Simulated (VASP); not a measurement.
# ThIr5 (P6/mmm) in VASP: single point with RPBE

Aim: the single point of ThIr5 with RPBE.

Everything below comes from runs of VASP 6.6.1. Logs are shortened: lines on timing, memory, paths and dates and some standing lists are left out, and cuts for length are marked.

## Step 1: Starting point

The structure is hexagonal, space group P6/mmm (No. 191). The conventional cell has a = 5.287 Å, b = 5.287 Å, c = 4.248 Å, α = 90.00°, β = 90.00°, γ = 120.00°. Around Th (site symmetry 6/mmm) lie 18 Ir at 3.05 to 3.39 Å. Ir (site symmetry mmm) has 8 Ir at 2.62 to 2.64 Å as nearest neighbours. Around Ir (site symmetry -6m2) lie 6 Ir at 2.62 Å.

## Step 2: Single point, RPBE

File INCAR:

```
PREC = Accurate
ENCUT = 520
EDIFF = 1E-6
ISMEAR = -1
SIGMA = 0.1
LREAL = False
LASPH = True
NELM = 100
ALGO = Fast
ISIF = 2
LWAVE = False
LCHARG = False
GGA = RP
NBANDS = 38
```

File KPOINTS:

```
regular mesh
0
Gamma
  7 7 8
```

File POSCAR:

```
ThIr5
1.0
    5.2872187300      0.0000000000      0.0000000000
   -2.6436093700      4.5788701700      0.0000000000
    0.0000000000      0.0000000000      4.2476137700
Th Ir
1 5
Direct
    0.0000000000      0.0000000000      0.0000000000
    0.5000000000      0.0000000000      0.5000000000
    0.5000000000      0.5000000000      0.5000000000
    0.0000000000      0.5000000000      0.5000000000
    0.3333000000      0.6667000000      0.0000000000
    0.6666000000      0.3333000000      0.0000000000
```

Potentials or basis: VASP PAW PBE potentials, release 64 (Th, Ir).

Started as:

```
cat potpaw_PBE.64/Th/POTCAR potpaw_PBE.64/Ir/POTCAR > POTCAR
mpirun -np 1 vasp_std > vasp.out
```

OUTCAR:

```text
PREC = Accurate
   ENCUT = 520
   EDIFF = 1E-6
   ISMEAR = -1
   LREAL = False
   LASPH = True
   NELM = 100
   ISIF = 2
   GGA = RP

 ion  position               nearest neighbor table
   1  0.000  0.000  0.000-   6 3.05   5 3.05   5 3.05   6 3.05   6 3.05   5 3.05   2 3.39   2 3.39
                             2 3.39   2 3.39   3 3.39   3 3.39   3 3.39   3 3.39   4 3.39   4 3.39
   2  0.500  0.000  0.500-   5 2.62   5 2.62   6 2.62   6 2.62   4 2.64   4 2.64   3 2.64   3 2.64
                             1 3.39   1 3.39   1 3.39   1 3.39
   3  0.500  0.500  0.500-   6 2.62   6 2.62   5 2.62   5 2.62   4 2.64   4 2.64   2 2.64   2 2.64
                             1 3.39   1 3.39   1 3.39   1 3.39
   4  0.000  0.500  0.500-   5 2.62   5 2.62   6 2.62   6 2.62   3 2.64   3 2.64   2 2.64   2 2.64
                             1 3.39   1 3.39   1 3.39   1 3.39
   5  0.333  0.667  0.000-   4 2.62   4 2.62   2 2.62   2 2.62   3 2.62   3 2.62   1 3.05   6 3.05
                             1 3.05   6 3.05   6 3.05   1 3.05
   6  0.667  0.333  0.000-   3 2.62   3 2.62   2 2.62   2 2.62   4 2.62   4 2.62   1 3.05   5 3.05
                             5 3.05   1 3.05   5 3.05   1 3.05

  LATTYP: Found a hexagonal cell.
 ALAT       =     5.2872187300
 C/A-ratio  =     0.8033739452

  Lattice vectors:

 A1 = (   5.2872187300,   0.0000000000,   0.0000000000)
 A2 = (  -2.6436093700,   4.5788701700,   0.0000000000)
 A3 = (   0.0000000000,   0.0000000000,   4.2476137700)

Analysis of symmetry for initial positions (statically):
=====================================================================
 Subroutine PRICEL returns:
 Original cell was already a primitive cell.

 Routine SETGRP: Setting up the symmetry group for a
 hexagonal supercell.

 Subroutine GETGRP returns: Found  4 space group operations
 (whereof  4 operations were pure point group operations)
 out of a pool of 24 trial point group operations.

The static configuration has the point symmetry C_2v.

Analysis of symmetry for dynamics (positions and initial velocities):
=====================================================================
 Subroutine PRICEL returns:
 Original cell was already a primitive cell.

 Routine SETGRP: Setting up the symmetry group for a
 hexagonal supercell.

 Subroutine GETGRP returns: Found  4 space group operations
 (whereof  4 operations were pure point group operations)
 out of a pool of 24 trial point group operations.

The dynamic configuration has the point symmetry C_2v.

 Subroutine INISYM returns: Found  4 space group operations
 (whereof  4 operations are pure point group operations),
 and found     1 'primitive' translations

----------------------------------------------------------------------------------------

                                     Primitive cell

  volume of cell :     102.8326

  direct lattice vectors                    reciprocal lattice vectors
     5.287218730  0.000000000  0.000000000     0.189135357  0.109197244  0.000000000
    -2.643609370  4.578870170  0.000000000     0.000000000  0.218394487  0.000000000
     0.000000000  0.000000000  4.247613770     0.000000000  0.000000000  0.235426301

  length of vectors
     5.287218730  5.287222573  4.247613770     0.218394645  0.218394487  0.235426301

  position of ions in fractional coordinates (direct lattice)
     0.000000000  0.000000000  0.000000000
     0.500000000  0.000000000  0.500000000
     0.500000000  0.500000000  0.500000000
     0.000000000  0.500000000  0.500000000
     0.333300000  0.666700000  0.000000000
     0.666600000  0.333300000  0.000000000

  ion indices of the primitive-cell ions
   primitive index   ion index
                 1           1
                 2           2
                 3           3
                 4           4
                 5           5
                 6           6

----------------------------------------------------------------------------------------

 KPOINTS: regular mesh

Automatic generation of k-mesh.
 Grid dimensions read from file:
 generate k-points for:    7    7    8

 Generating k-lattice:

  Cartesian coordinates                     Fractional coordinates (reciprocal lattice)
     0.027019337  0.015599606  0.000000000     0.142857143 -0.000000000  0.000000000
     0.000000000  0.031199212  0.000000000     0.000000000  0.142857143  0.000000000
     0.000000000  0.000000000  0.029428288     0.000000000  0.000000000  0.125000000

  Length of vectors
     0.031199235  0.031199212  0.029428288

  Shift w.r.t. Gamma in fractional coordinates (k-lattice)
     0.000000000  0.000000000  0.000000000

 Subroutine IBZKPT returns following result:
 ===========================================

 Found     80 irreducible k-points:

 Following reciprocal coordinates:
            Coordinates               Weight
  0.000000  0.000000  0.000000      1.000000
  0.142857  0.000000  0.000000      4.000000
  0.000000  0.142857  0.000000      2.000000
  0.285714  0.000000  0.000000      4.000000
  0.000000  0.285714  0.000000      2.000000
  0.428571  0.000000  0.000000      4.000000
[... 16 lines left out ...]
  0.000000  0.428571  0.125000      4.000000
  0.142857  0.142857  0.125000      8.000000
 [... further k-points ...]
   k-points           NKPTS =     80   k-points in BZ     NKDIM =     80   number of bands    NBANDS=     38
   number of dos      NEDOS =    301   number of ions     NIONS =      6
   total plane-waves  NPLWV =  51200
   dimension x,y,z NGX =    40 NGY =   40 NGZ =   32
   dimension x,y,z NGXF=    80 NGYF=   80 NGZF=   64
   ions per type =               1   5
   NGX,Y,Z   is equivalent  to a cutoff of  12.58, 12.58, 12.52 a.u.
   NGXF,Y,Z  is equivalent  to a cutoff of  25.15, 25.15, 25.05 a.u.
 SYSTEM =  unknown system
   PREC   = accura    normal or accurate (medium, high low for compatibility)
   ISTART =      0    job   : 0-new  1-cont  2-samecut
   ICHARG =      2    charge: 1-file 2-atom 10-const
   ISPIN  =      1    spin polarized calculation?
   LNONCOLLINEAR =      F non collinear calculations
   LSORBIT =      F    spin-orbit coupling
   LASPH  =      T    aspherical Exc in radial PAW
   ENCUT  =  520.0 eV  38.22 Ry    6.18 a.u.   9.83  9.83  7.90*2*pi/ulx,y,z
   NELM   =    100;   NELMIN=  2; NELMDL= -5     # of ELM steps
   EDIFF  = 0.1E-05   stopping-criterion for ELM
   LREAL  =      F    real-space projection
   EDIFFG = 0.1E-04   stopping-criterion for IOM
   NSW    =      0    number of steps for IOM
   IBRION =     -1    ionic relax: 0-MD 1-quasi-New 2-CG
   NFREE  =      0    steps in history (QN), initial steepest desc. (CG)
   ISIF   =      2    stress and relaxation
   ISYM   =      2    0-nonsym 1-usesym 2-fastsym
   POTIM  = 0.5000    time-step for ionic-motion
   TEBEG  =    0.0;   TEEND  =   0.0 temperature during run
   PSTRESS=    0.0 pullay stress
   NELECT =      57.0000    total number of electrons
   NUPDOWN=      -1.0000    fix difference up-down
   EMIN   =  10.00;   EMAX   =-10.00  energy-range for DOS
   EFERMI =   0.00;   METHOD = LEGACY
   ISMEAR =    -1;   SIGMA  =   0.10  broadening in eV -4-tet -1-fermi 0-gaus
   EFERMI_NEDOS =   21; number of points for ismear=-14 and -15
   IALGO  =     68    algorithm
   IMIX   =      4    mixing-type and parameters
     AMIX     =   0.40;   BMIX     =  1.00
     AMIX_MAG =   1.60;   BMIX_MAG =  1.00
  volume/ion in A,a.u.               =      17.14       115.66
  Fermi-wavevector in a.u.,A,eV,Ry     =   1.344795  2.541295 24.605795  1.808475
  Thomas-Fermi vector in A             =   2.472760
   LORBIT       =      0    0 simple, 1 ext, 2 COOP (PROOUT), +10 PAW based schemes
   GGA     = RP    functional components
   LHFCALC =     F    Hartree Fock is set to
   AEXX    =    0.0000 exact exchange contribution
   IVDW    =     0    specifies the selected vdW correction
   LEPSILON=     F    determine dielectric tensor
   LRPA    =     F    only Hartree local field effects (RPA)
 non-spin polarized calculation
 RMM-DIIS sequential band-by-band and
  energy-cutoff  :      520.00
  volume of cell :      102.83
 maximum number of plane-waves:      2794
   NGX = 19   NGY = 19   NGZ = 15

 number of electron      57.0000006 magnetization

 Free energy of the ion-electron system (eV)
  ---------------------------------------------------
  ext. energy  EPLUGINS =         0.00000000
  ---------------------------------------------------
  free energy    TOTEN  =       -50.35501537 eV

  energy without entropy =      -50.13785095  energy(sigma->0) =      -50.24643316

 E-fermi :   9.1006     XC(G=0): -12.9268

 val. band max:        9.0974112261   @ k =  -0.1429  -0.4286   0.1250
 cond. band min:       9.1107022999   @ k =   0.2857   0.0000   0.2500
 fundamental gap:      0.0132910738
 Fermi energy:         9.1006181436

 k-point     1 :       0.0000    0.0000    0.0000
  band No.  band energies     occupation
      1     -29.7140      2.00000
      2      -7.8601      2.00000
      3      -7.8600      2.00000
      4      -7.6386      2.00000
      5      -0.6980      2.00000
      6       1.8893      2.00000
[... 30 lines left out ...]
     37      12.2382      0.00000
     38      12.2892      0.00000

 k-point     2 :       0.1429    0.0000    0.0000
  band No.  band energies     occupation
      1     -29.7133      2.00000
      2      -7.8898      2.00000
      3      -7.8585      2.00000
      4      -7.6437      2.00000
      5      -0.4714      2.00000
      6       2.1042      2.00000
[... 30 lines left out ...]
     37      12.2596      0.00000
     38      12.3697      0.00000

 k-point     3 :       0.0000    0.1429    0.0000
  band No.  band energies     occupation
      1     -29.7133      2.00000
      2      -7.8897      2.00000
      3      -7.8585      2.00000
      4      -7.6437      2.00000
      5      -0.4714      2.00000
      6       2.1042      2.00000
[... 30 lines left out ...]
     37      12.2536      0.00000
     38      12.3673      0.00000

 k-point     4 :       0.2857    0.0000    0.0000
  band No.  band energies     occupation
      1     -29.7118      2.00000
      2      -7.9516      2.00000
      3      -7.8549      2.00000
      4      -7.6552      2.00000
      5       0.1331      2.00000
      6       2.5780      2.00000
[... 30 lines left out ...]
     37      12.3803      0.00000
     38      12.4561      0.00000
[... 703 lines left out ...]
      4      -7.7101      2.00000
      5       0.9784      2.00000
      6       2.1694      2.00000
[... 30 lines left out ...]
     37      12.5146      0.00000
     38      12.5982      0.00000

 k-point    23 :       0.0000    0.4286    0.1250
  band No.  band energies     occupation
      1     -29.7095      2.00000
      2      -7.9836      2.00000
      3      -7.8487      2.00000
      4      -7.7101      2.00000
      5       0.9786      2.00000
      6       2.1690      2.00000
[... 30 lines left out ...]
     37      12.5082      0.00000
     38      12.5598      0.00000

 k-point    24 :       0.1429    0.1429    0.1250
  band No.  band energies     occupation
      1     -29.7110      2.00000
      2      -7.9248      2.00000
      3      -7.8590      2.00000
      4      -7.7023      2.00000
      5       0.1234      2.00000
      6       2.5924      2.00000
[... 30 lines left out ...]
     37      12.2936      0.00000
     38      12.3247      0.00000

 [... further k-points ...]

------------------------ aborting loop because EDIFF is reached ----------------------------------------

  FORCE on cell =-STRESS in cart. coord.  units (eV):
  Direction    XX          YY          ZZ          XY          YZ          ZX
  --------------------------------------------------------------------------------------
  -------------------------------------------------------------------------------------
  Total        8.6472978      8.6456070     14.3031520     -0.0000000      0.0000000      0.0000000
  in kB      134.7287788    134.7024353    222.8495229     -0.0000001      0.0000000      0.0000000
  external PRESSURE =     164.0935790 kB  Pullay stress =       0.0000000 kB

 VOLUME and BASIS-vectors are now :
 -----------------------------------------------------------------------------
  energy-cutoff  :      520.00
  volume of cell :      102.83
      direct lattice vectors                 reciprocal lattice vectors
     5.287218730  0.000000000  0.000000000     0.189135357  0.109197244  0.000000000
    -2.643609370  4.578870170  0.000000000     0.000000000  0.218394487  0.000000000
     0.000000000  0.000000000  4.247613770     0.000000000  0.000000000  0.235426301

 POSITION                                       TOTAL-FORCE (eV/Angst)
 -----------------------------------------------------------------------------------
      0.00000      0.00000      0.00000        -0.001517      0.000000      0.000000
      2.64361      0.00000      2.12381         0.000068      0.000000      0.000000
      1.32180      2.28944      2.12381        -0.001061      0.000639      0.000000
     -1.32180      2.28944      2.12381        -0.001061     -0.000639      0.000000
     -0.00026      3.05273      0.00000         0.001786     -0.001049      0.000000
      2.64335      1.52614      0.00000         0.001786      0.001049      0.000000
 -----------------------------------------------------------------------------------
    total drift:                               -0.000015      0.000000      0.000000

  FREE ENERGIE OF THE ION-ELECTRON SYSTEM (eV)
  ---------------------------------------------------
  free  energy   TOTEN  =       -50.3550153664 eV

  energy  without entropy=      -50.1378509491  energy(sigma->0) =      -50.24643316
```

Wall time 10 min (1 thread of Intel Xeon Platinum 8488C (Sapphire Rapids), shared host); peak memory 0.44 GiB.

Results:

```yaml
Free_energy: -50.3550 eV
Pressure: 16.4 GPa
Band_gap_on_the_k_mesh: none (metal or under the smearing width)
```

Forces in eV/Å, atoms in the order of the input:
```
Th  -0.002  0.000  0.000
Ir   0.000  0.000  0.000
Ir  -0.001  0.001  0.000
Ir  -0.001 -0.001  0.000
Ir   0.002 -0.001  0.000
Ir   0.002  0.001  0.000
```

Levels at points of the mesh, in eV from the Fermi level:
```csv
k point,band 26,band 27,band 28,band 29,band 30,band 31
"(0.00, 0.00, 0.00)",-0.30,-0.30,0.32,1.24,1.82,1.82
"(0.00, 0.00, 0.50)",-0.23,-0.12,-0.12,0.30,0.30,1.11
```

Caveat: so large a pressure means that the cell lies far from this level's equilibrium, or that cutoff or potentials fall short; the potentials were made for another functional, which shifts forces and pressure; spin-orbit coupling is left out, which moves the levels of the heavy elements.
